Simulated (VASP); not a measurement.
# YN (Fm-3m) in VASP: single point with r2SCAN+rVV10

Aim: the single point of YN with r2SCAN+rVV10.

Program: VASP 6.6.1. These are calculated values, not measurements. Logs are shortened: lines on timing, memory, paths and dates and some standing lists are left out, and cuts for length are marked.

## Step 1: Starting point

The structure is cubic, space group Fm-3m (No. 225). The conventional cell has a = 4.884 Å, b = 4.884 Å, c = 4.884 Å, α = 90.00°, β = 90.00°, γ = 90.00°. Around Y (site symmetry m-3m) lie 6 N at 2.44 Å. N (site symmetry m-3m) has 6 Y at 2.44 Å as nearest neighbours.

## Step 2: Single point, r2SCAN+rVV10

The input, POSCAR:

```
YN
1.0
    0.0000000000      2.4422446181      2.4422446181
    2.4422446181      0.0000000000      2.4422446181
    2.4422446181      2.4422446181      0.0000000000
Y N
1 1
Direct
    0.0000000000      0.0000000000      0.0000000000
    0.5000000000      0.5000000000      0.5000000000
```

The input, INCAR.step1:

```
ALGO = Normal ; EDIFF = 1E-4
ENCUT = 520 ; GGA = PE
ISMEAR = 0 ; LASPH = True
LCHARG = False ; LREAL = False
LWAVE = True ; NBANDS = 15
NELM = 100 ; PREC = Accurate
SIGMA = 0.01
```

The input, INCAR.step2:

```
ALGO = Normal ; BPARAM = 11.95
CPARAM = 0.0093 ; EDIFF = 1E-7
ENCUT = 520 ; ISIF = 2
ISMEAR = 0 ; ISTART = 1
IVDW_NL = 2 ; LASPH = True
LCHARG = False ; LMIXTAU = True
LREAL = False ; LUSE_VDW = True
LWAVE = False ; METAGGA = R2SCAN
NBANDS = 15 ; NELM = 100
PREC = Accurate ; SIGMA = 0.01
```

The input, KPOINTS:

```
k-points
0
Gamma
  10 10 10
```

Potentials or basis: VASP PAW PBE potentials, release 64 (Y_sv, N).

Launch:

```console
cat potpaw_PBE.64/Y_sv/POTCAR potpaw_PBE.64/N/POTCAR > POTCAR
cp INCAR.step1 INCAR
mpirun -np 1 vasp_std > vasp.out
cp INCAR.step2 INCAR
mpirun -np 1 vasp_std > vasp.out
```

OUTCAR:

```text
BPARAM = 11.95
   EDIFF = 1E-7
   ENCUT = 520
   ISIF = 2
   ISMEAR = 0
   ISTART = 1
   IVDW_NL = 2
   LASPH = True
   LREAL = False
   METAGGA = R2SCAN
   NELM = 100
   PREC = Accurate

 ion  position               nearest neighbor table
   1  0.000  0.000  0.000-   2 2.44   2 2.44   2 2.44   2 2.44   2 2.44   2 2.44
   2  0.500  0.500  0.500-   1 2.44   1 2.44   1 2.44   1 2.44   1 2.44   1 2.44

  LATTYP: Found a face centered cubic cell.
 ALAT       =     4.8844892362

  Lattice vectors:

 A1 = (   0.0000000000,   2.4422446181,   2.4422446181)
 A2 = (   2.4422446181,   0.0000000000,   2.4422446181)
 A3 = (   2.4422446181,   2.4422446181,   0.0000000000)

Analysis of symmetry for initial positions (statically):
=====================================================================
 Subroutine PRICEL returns:
 Original cell was already a primitive cell.

 Routine SETGRP: Setting up the symmetry group for a
 face centered cubic supercell.

 Subroutine GETGRP returns: Found 48 space group operations
[... 9 lines left out ...]

 Routine SETGRP: Setting up the symmetry group for a
 face centered cubic supercell.

 Subroutine GETGRP returns: Found 48 space group operations
[... 11 lines left out ...]
                                     Primitive cell

  volume of cell :      29.1338

  direct lattice vectors                    reciprocal lattice vectors
     0.000000000  2.442244618  2.442244618    -0.204729697  0.204729697  0.204729697
     2.442244618  0.000000000  2.442244618     0.204729697 -0.204729697  0.204729697
     2.442244618  2.442244618  0.000000000     0.204729697  0.204729697 -0.204729697

  length of vectors
     3.453855462  3.453855462  3.453855462     0.354602237  0.354602237  0.354602237

  position of ions in fractional coordinates (direct lattice)
     0.000000000  0.000000000  0.000000000
     0.500000000  0.500000000  0.500000000

  ion indices of the primitive-cell ions
   primitive index   ion index
                 1           1
                 2           2

----------------------------------------------------------------------------------------

 KPOINTS: k-points

Automatic generation of k-mesh.
 Grid dimensions read from file:
 generate k-points for:   10   10   10

 Generating k-lattice:

  Cartesian coordinates                     Fractional coordinates (reciprocal lattice)
    -0.020472970  0.020472970  0.020472970     0.100000000  0.000000000  0.000000000
     0.020472970 -0.020472970  0.020472970     0.000000000  0.100000000  0.000000000
     0.020472970  0.020472970 -0.020472970     0.000000000  0.000000000  0.100000000

  Length of vectors
     0.035460224  0.035460224  0.035460224

  Shift w.r.t. Gamma in fractional coordinates (k-lattice)
     0.000000000  0.000000000  0.000000000

 Subroutine IBZKPT returns following result:
 ===========================================

 Found     47 irreducible k-points:

 Following reciprocal coordinates:
            Coordinates               Weight
  0.000000  0.000000  0.000000      1.000000
  0.100000  0.000000  0.000000      8.000000
  0.200000  0.000000  0.000000      8.000000
  0.300000  0.000000  0.000000      8.000000
  0.400000  0.000000  0.000000      8.000000
  0.500000  0.000000  0.000000      4.000000
[... 16 lines left out ...]
  0.300000  0.300000  0.000000      6.000000
  0.400000  0.300000  0.000000     24.000000
 [... further k-points ...]
   k-points           NKPTS =     47   k-points in BZ     NKDIM =     47   number of bands    NBANDS=     15
   number of dos      NEDOS =    301   number of ions     NIONS =      2
   total plane-waves  NPLWV =  21952
   dimension x,y,z NGX =    28 NGY =   28 NGZ =   28
   dimension x,y,z NGXF=    56 NGYF=   56 NGZF=   56
   ions per type =               1   1
   NGX,Y,Z   is equivalent  to a cutoff of  13.48, 13.48, 13.48 a.u.
   NGXF,Y,Z  is equivalent  to a cutoff of  26.95, 26.95, 26.95 a.u.
 SYSTEM =  unknown system
   PREC   = accura    normal or accurate (medium, high low for compatibility)
   ISTART =      1    job   : 0-new  1-cont  2-samecut
   ICHARG =      0    charge: 1-file 2-atom 10-const
   ISPIN  =      1    spin polarized calculation?
   LNONCOLLINEAR =      F non collinear calculations
   LSORBIT =      F    spin-orbit coupling
   LASPH  =      T    aspherical Exc in radial PAW
   ENCUT  =  520.0 eV  38.22 Ry    6.18 a.u.   6.42  6.42  6.42*2*pi/ulx,y,z
   NELM   =    100;   NELMIN=  2; NELMDL=  0     # of ELM steps
   EDIFF  = 0.1E-06   stopping-criterion for ELM
   LREAL  =      F    real-space projection
   EDIFFG = 0.1E-05   stopping-criterion for IOM
   NSW    =      0    number of steps for IOM
   IBRION =     -1    ionic relax: 0-MD 1-quasi-New 2-CG
   NFREE  =      0    steps in history (QN), initial steepest desc. (CG)
   ISIF   =      2    stress and relaxation
   ISYM   =      2    0-nonsym 1-usesym 2-fastsym
   POTIM  = 0.5000    time-step for ionic-motion
   TEBEG  =    0.0;   TEEND  =   0.0 temperature during run
   PSTRESS=    0.0 pullay stress
   NELECT =      16.0000    total number of electrons
   NUPDOWN=      -1.0000    fix difference up-down
   EMIN   =  10.00;   EMAX   =-10.00  energy-range for DOS
   EFERMI =   0.00;   METHOD = LEGACY
   ISMEAR =     0;   SIGMA  =   0.01  broadening in eV -4-tet -1-fermi 0-gaus
   EFERMI_NEDOS =   21; number of points for ismear=-14 and -15
   IALGO  =     38    algorithm
   IMIX   =      4    mixing-type and parameters
     AMIX     =   0.40;   BMIX     =  1.00
     AMIX_MAG =   1.60;   BMIX_MAG =  1.00
  volume/ion in A,a.u.               =      14.57        98.30
  Fermi-wavevector in a.u.,A,eV,Ry     =   1.340651  2.533463 24.454357  1.797345
  Thomas-Fermi vector in A             =   2.468947
   LORBIT       =      0    0 simple, 1 ext, 2 COOP (PROOUT), +10 PAW based schemes
   METAGGA = R2SCAN    functional components
   LHFCALC =     F    Hartree Fock is set to
   AEXX    =    0.0000 exact exchange contribution
   IVDW_NL    =     2    kernel type
   BPARAM     =11.9500
   IVDW    =     0    specifies the selected vdW correction
   LEPSILON=     F    determine dielectric tensor
   LRPA    =     F    only Hartree local field effects (RPA)
 non-spin polarized calculation
 Gauss-broadening in eV      SIGMA  =   0.01
  energy-cutoff  :      520.00
  volume of cell :       29.13
 maximum number of plane-waves:       801
 NGX is ok and might be reduce to    28
   NGX = 13   NGY = 13   NGZ = 13

 number of electron      16.0000002 magnetization

 Free energy of the ion-electron system (eV)
  ---------------------------------------------------
  ext. energy  EPLUGINS =         0.00000000
  ---------------------------------------------------
  free energy    TOTEN  =       -33.14246932 eV

  energy without entropy =      -33.14246932  energy(sigma->0) =      -33.14246932

 E-fermi :   4.1576     XC(G=0): -11.9332

 val. band max:        4.0206162483   @ k =   0.0000   0.0000   0.0000
 cond. band min:       4.5799123421   @ k =   0.5000   0.5000   0.0000
 fundamental gap:      0.5592960938
 Fermi energy:         4.1576343115

 k-point     1 :       0.0000    0.0000    0.0000
  band No.  band energies     occupation
      1     -38.1003      2.00000
      2     -17.0847      2.00000
      3     -17.0847      2.00000
      4     -17.0847      2.00000
      5      -9.6480      2.00000
      6       4.0206      2.00000
      7       4.0206      2.00000
      8       4.0206      2.00000
      9       7.5964      0.00000
     10       7.5964      0.00000
     11       7.5964      0.00000
     12       8.8859      0.00000
     13       9.6409      0.00000
     14       9.6409      0.00000
     15      15.6052      0.00000

 k-point     2 :       0.1000    0.0000    0.0000
  band No.  band energies     occupation
      1     -38.0885      2.00000
      2     -17.2157      2.00000
      3     -17.0925      2.00000
      4     -17.0925      2.00000
      5      -9.4701      2.00000
      6       3.4149      2.00000
      7       3.6796      2.00000
      8       3.6796      2.00000
      9       7.6796      0.00000
     10       7.8477      0.00000
     11       7.8477      0.00000
     12       9.4541      0.00000
     13      10.1599      0.00000
     14      10.1599      0.00000
     15      16.2620      0.00000

 k-point     3 :       0.2000    0.0000    0.0000
  band No.  band energies     occupation
      1     -38.0573      2.00000
      2     -17.5364      2.00000
      3     -17.1127      2.00000
      4     -17.1127      2.00000
      5      -9.0178      2.00000
      6       2.2129      2.00000
      7       2.9789      2.00000
      8       2.9789      2.00000
      9       7.9222      0.00000
     10       8.5196      0.00000
     11       8.5196      0.00000
     12      10.6832      0.00000
     13      11.4138      0.00000
     14      11.4138      0.00000
     15      17.8096      0.00000

 k-point     4 :       0.3000    0.0000    0.0000
  band No.  band energies     occupation
      1     -38.0185      2.00000
      2     -17.8978      2.00000
      3     -17.1375      2.00000
      4     -17.1375      2.00000
      5      -8.4749      2.00000
      6       1.0545      2.00000
      7       2.3167      2.00000
      8       2.3167      2.00000
      9       8.5004      0.00000
     10       9.4816      0.00000
     11       9.4816      0.00000
     12      11.7710      0.00000
     13      12.9149      0.00000
     14      12.9149      0.00000
     15      18.7719      0.00000
[... 307 lines left out ...]
 k-point    22 :      -0.2000    0.2000    0.0000
  band No.  band energies     occupation
      1     -38.0053      2.00000
      2     -17.8312      2.00000
      3     -17.3415      2.00000
      4     -17.1232      2.00000
      5      -8.4959      2.00000
      6       1.0163      2.00000
      7       2.0881      2.00000
      8       2.8328      2.00000
      9       8.3465      0.00000
     10       9.0167      0.00000
     11      10.4247      0.00000
     12      10.8728      0.00000
     13      13.2060      0.00000
     14      14.0438      0.00000
     15      19.3219      0.00000

 k-point    23 :       0.3000    0.3000    0.0000
  band No.  band energies     occupation
      1     -37.9924      2.00000
      2     -17.7466      2.00000
      3     -17.3023      2.00000
      4     -17.3023      2.00000
      5      -8.9174      2.00000
      6       1.3853      2.00000
      7       3.5024      2.00000
      8       3.5024      2.00000
      9       5.3541      0.00000
     10      10.6635      0.00000
     11      10.6940      0.00000
     12      11.1889      0.00000
     13      11.1889      0.00000
     14      15.0873      0.00000
     15      20.5539      0.00000

 k-point    24 :       0.4000    0.3000    0.0000
  band No.  band energies     occupation
      1     -37.9677      2.00000
      2     -17.8575      2.00000
      3     -17.3695      2.00000
      4     -17.3354      2.00000
      5      -8.9126      2.00000
      6       1.5949      2.00000
      7       3.0772      2.00000
      8       3.3130      2.00000
      9       5.5303      0.00000
     10      11.3114      0.00000
     11      11.3500      0.00000
     12      11.7538      0.00000
     13      11.7585      0.00000
     14      15.2667      0.00000
     15      18.5192      0.00000

 [... further k-points ...]
[... 5 lines left out ...]
  --------------------------------------------------------------------------------------
  -------------------------------------------------------------------------------------
  Total        0.0370236      0.0370236      0.0370236      0.0000000      0.0000000     -0.0000000
  in kB        2.0360635      2.0360635      2.0360635      0.0000000      0.0000000     -0.0000000
  external PRESSURE =       2.0360635 kB  Pullay stress =       0.0000000 kB

 VOLUME and BASIS-vectors are now :
 -----------------------------------------------------------------------------
  energy-cutoff  :      520.00
  volume of cell :       29.13
      direct lattice vectors                 reciprocal lattice vectors
     0.000000000  2.442244618  2.442244618    -0.204729697  0.204729697  0.204729697
     2.442244618  0.000000000  2.442244618     0.204729697 -0.204729697  0.204729697
     2.442244618  2.442244618  0.000000000     0.204729697  0.204729697 -0.204729697

 POSITION                                       TOTAL-FORCE (eV/Angst)
 -----------------------------------------------------------------------------------
      0.00000      0.00000      0.00000        -0.000000      0.000000      0.000000
      2.44224      2.44224      2.44224         0.000000     -0.000000     -0.000000
 -----------------------------------------------------------------------------------
    total drift:                                0.000000      0.000000      0.000000

  FREE ENERGIE OF THE ION-ELECTRON SYSTEM (eV)
  ---------------------------------------------------
  free  energy   TOTEN  =       -33.1424693235 eV

  energy  without entropy=      -33.1424693235  energy(sigma->0) =      -33.14246932
```

It took 4 min on 1 thread of AMD EPYC 7R43 (Zen 3), shared host; peak memory 0.25 GiB.

Results:

| Quantity | Value |
| --- | --- |
| Free energy | -33.1425 eV |
| Pressure | 0.2 GPa |
| Band gap on the k mesh | 0.56 eV, indirect (least direct gap 0.96 eV) |

Caveat: the PAW data sets were made with another functional, which shifts forces and pressure a little.
